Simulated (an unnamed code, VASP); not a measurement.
# AgBr: VASP beside the unnamed code, part 2 of 2

Aim: how closely do two programs agree when they are given the same cell, functional and k mesh? The cell is taken from a series of runs on this material, whose earlier steps may have relaxed, scaled, displaced or heated it; both programs get it as it stands.

VASP 6.6.1 and the unnamed code.

So far: Set-up; the unnamed code: relaxation of cell and atoms, PBEsol with D3(BJ); VASP: relaxation of cell and atoms, PBEsol with D3(BJ).

**3. VASP: relaxation of cell and atoms, PBEsol with D3(BJ) (continued)**

Level of this step: PBEsol with D3(BJ); plane waves and PAW (Ag, Br) (VASP).

Numbers of over 12 decimals in the logs are rounded to 6 here.

OUTCAR, selected parts (step 3):

```text
ion  position               nearest neighbor table
   1  0.150  0.250  0.193-   3 2.76   4 2.78   4 2.78   4 2.87   4 2.87   3 2.88   2 2.98   2 2.98

  LATTYP: Found a simple monoclinic cell.
 ALAT       =     3.9619515632
 B/A-ratio  =     0.9896988738
 C/A-ratio  =     1.3859300302
 COS(beta)  =    -0.1658847320

 Subroutine GETGRP returns: Found  4 space group operations
 (whereof  2 operations were pure point group operations)

The static configuration has the point symmetry S_2 .
 The point group associated with its full space group is C_2h.

 Found    252 irreducible k-points:

   k-points           NKPTS =    252   k-points in BZ     NKDIM =    252   number of bands    NBANDS=     24

   dimension x,y,z NGX =    30 NGY =   30 NGZ =   40
   dimension x,y,z NGXF=    60 NGYF=   60 NGZF=   80

   ENCUT  =  500.0 eV  36.75 Ry    6.06 a.u.   7.22  7.15 10.01*2*pi/ulx,y,z

   NELECT =      36.0000    total number of electrons

 k-points in reciprocal lattice and weights: Automatic mesh
   0.00000000  0.00000000  0.00000000       0.001
   0.10000000  0.00000000  0.00000000       0.003
   0.20000000  0.00000000  0.00000000       0.003
   0.30000000  0.00000000  0.00000000       0.003
   0.40000000  0.00000000  0.00000000       0.003
   0.50000000  0.00000000  0.00000000       0.001
   0.00000000  0.10000000  0.00000000       0.003
   0.10000000  0.10000000  0.00000000       0.005
   0.20000000  0.10000000  0.00000000       0.005
[...]
0.40000000  0.50000000  0.50000000       0.003
   0.50000000  0.50000000  0.50000000       0.001

 Edisp (eV)   -1.43475

 average (electrostatic) potential at core
       1 -72.8645       2 -72.8645       3 -60.9292       4 -60.9292

 E-fermi :   4.8965

 k-point     1 :       0.0000    0.0000    0.0000
  band No.  band energies     occupation
    ...
     14       2.1551      2.00000
     15       2.7830      2.00000
     16       2.7849      2.00000
     17       3.2891      2.00000
     18       3.3353      2.00000
     19       5.1558      0.00000
     20       6.9436      0.00000
     21      11.4831      0.00000
     22      12.8618      0.00000
     23      14.0257      0.00000
    ...

 k-point     2 :       0.1000    0.0000    0.0000
  band No.  band energies     occupation
    ...
     14       2.3468      2.00000
     15       2.4127      2.00000
     16       2.9738      2.00000
     17       3.3061      2.00000
     18       3.4841      2.00000
     19       5.5982      0.00000
     20       7.1957      0.00000
     21      11.4781      0.00000
     22      12.3193      0.00000
     23      13.9823      0.00000
    ...

 k-point     3 :       0.2000    0.0000    0.0000
  band No.  band energies     occupation
    ...
     14       2.2121      2.00000
     15       2.8888      2.00000
     16       2.9989      2.00000
     17       3.2780      2.00000
     18       3.8489      2.00000
     19       6.5691      0.00000
     20       7.7809      0.00000
     21      11.0147      0.00000
     22      12.0314      0.00000
     23      13.4344      0.00000
    ...

 Edisp (eV)   -1.43431

  Total      -0.00635    -0.00715    -0.01358     0.00000     0.00000     0.00347
  in kB      -0.12076    -0.13596    -0.25808     0.00000     0.00000     0.06590
  external pressure =       -0.17 kB  Pullay stress =        0.00 kB

  energy-cutoff  :      500.00
  volume of cell :       84.29
      direct lattice vectors                 reciprocal lattice vectors
     3.947467111  0.000000000 -0.084966449     0.254150942  0.000000000  0.038279657
     0.000000000  3.920929675  0.000000000     0.000000000  0.255041555  0.000000000
    -0.822898783  0.000000000  5.463489491     0.003952475  0.000000000  0.183628519

 POSITION                                       TOTAL-FORCE (eV/Angst)
 -----------------------------------------------------------------------------------
      0.43084      0.98023      1.03320         0.000526      0.000000     -0.000151
      2.69373      2.94070      4.34532        -0.000526     -0.000000      0.000151
      0.64809      0.98023      3.92542         0.001215      0.000000     -0.004372
      2.47648      2.94070      1.45311        -0.001215     -0.000000      0.004372
 -----------------------------------------------------------------------------------
    total drift:                               -0.000000      0.000000      0.000000

  FREE ENERGIE OF THE ION-ELECTRON SYSTEM (eV)
  ---------------------------------------------------
  free  energy   TOTEN  =       -12.7544083572 eV

  energy  without entropy=      -12.7544083572  energy(sigma->0) =      -12.75440836

 reached required accuracy - stopping structural energy minimisation

 total charge
# of ion       s       p       d       tot
------------------------------------------
    1        0.261   0.203   9.313   9.777
    2        0.261   0.203   9.313   9.777
    3        1.614   3.175   0.035   4.824
    4        1.614   3.175   0.035   4.824
--------------------------------------------------
tot          3.750   6.756  18.695  29.201

[... 3 further parts left out ...]
```

CONTCAR:

```
AgBr
   1.00000000000000
     3.9474671114640727    0.0000000000000000   -0.0849664492566391
     0.0000000000000000    3.9209296754938778    0.0000000000000000
    -0.8228987831929402    0.0000000000000000    5.4634894910669152
  Ag              Br
     2     2
Direct
     0.1490477983825989    0.2500000000000000    0.1914276235214542
     0.8509522016174010    0.7500000000000000    0.8085723764785459
     0.3149768692999672    0.2500000000000000    0.7233799075876268
     0.6850231307000328    0.7500000000000000    0.2766200924123730
```

The run keeps the 4 symmetry operations of its start, so it cannot find a distortion of lower symmetry.

**4. Comparison**

Known differences besides the potentials themselves: the data sets hold 52 valence electrons in the unnamed code (on its default PAW (the set named soft_2) files) and 36 in VASP; the cutoff is 420 eV in the unnamed code and 500 eV in VASP; the unnamed code makes its cores anew for this functional, VASP keeps those of its PBE data sets; the unnamed code adds a Pulay correction to the stress that steers its cell, VASP none. Total energies have different zeros and are not compared.

The two programs side by side:

| quantity | unnamed code | VASP | difference |
| --- | --- | --- | --- |
| volume (Å³) | 84.29 | 84.29 | +0.00 % |
| edge a after relaxation, in the typed setting (Å) | 3.946 | 3.948 | -0.05 % |
| edge b after relaxation, in the typed setting (Å) | 3.924 | 3.921 | +0.07 % |
| edge c after relaxation, in the typed setting (Å) | 5.524 | 5.525 | -0.02 % |

**5. Outcome**

```yaml
difference_in_edge_b_after_relaxation_in_the_typed_setting_relaxation_of_cell_and_atoms_pbesol_with_d3_bj: 0.069 %
```

In words: The difference in edge b after relaxation, in the typed setting is 0.069 % (relaxation of cell and atoms, PBEsol with D3(BJ)), within the 1.2 % picked in this series as the mark of a large difference, as far as the stopping tolerances let one tell. The data sets hold unlike numbers of valence electrons (52 in the unnamed code and 36 in VASP), so part of the differences may come from the potentials. How closely two codes agree says nothing of how well the functional describes the real material.

Wall times of the underlying runs (cell relaxation, PBEsol+D3(BJ), AgBr, 4 atoms, k-mesh 10×10×8), on shared hosts:

| program | cutoff | hardware | wall time |
| --- | --- | --- | --- |
| VASP | 500 eV | 2 MPI ranks of Intel Xeon Platinum 8375C at 2.90GHz (Ice Lake) | not given |
| unnamed code | 420 eV | 2 threads of Intel Xeon Platinum 8488C (Sapphire Rapids) | 62 s |

[Lines on the potential files, build, host, timing and source positions are cut from VASP's logs without a mark.]

[Logs are printed without paths, hosts, clocks, repeated set-up lines and the standing remarks that a program may print on its own settings, such as how far it seeks lower states.]

[Hosts, paths, dates, database ids (printed as entryN), source tags and the programs' standing remarks are cut or masked in the printed files.]

[VASP runs that did not converge can be left out without a line of their own.]
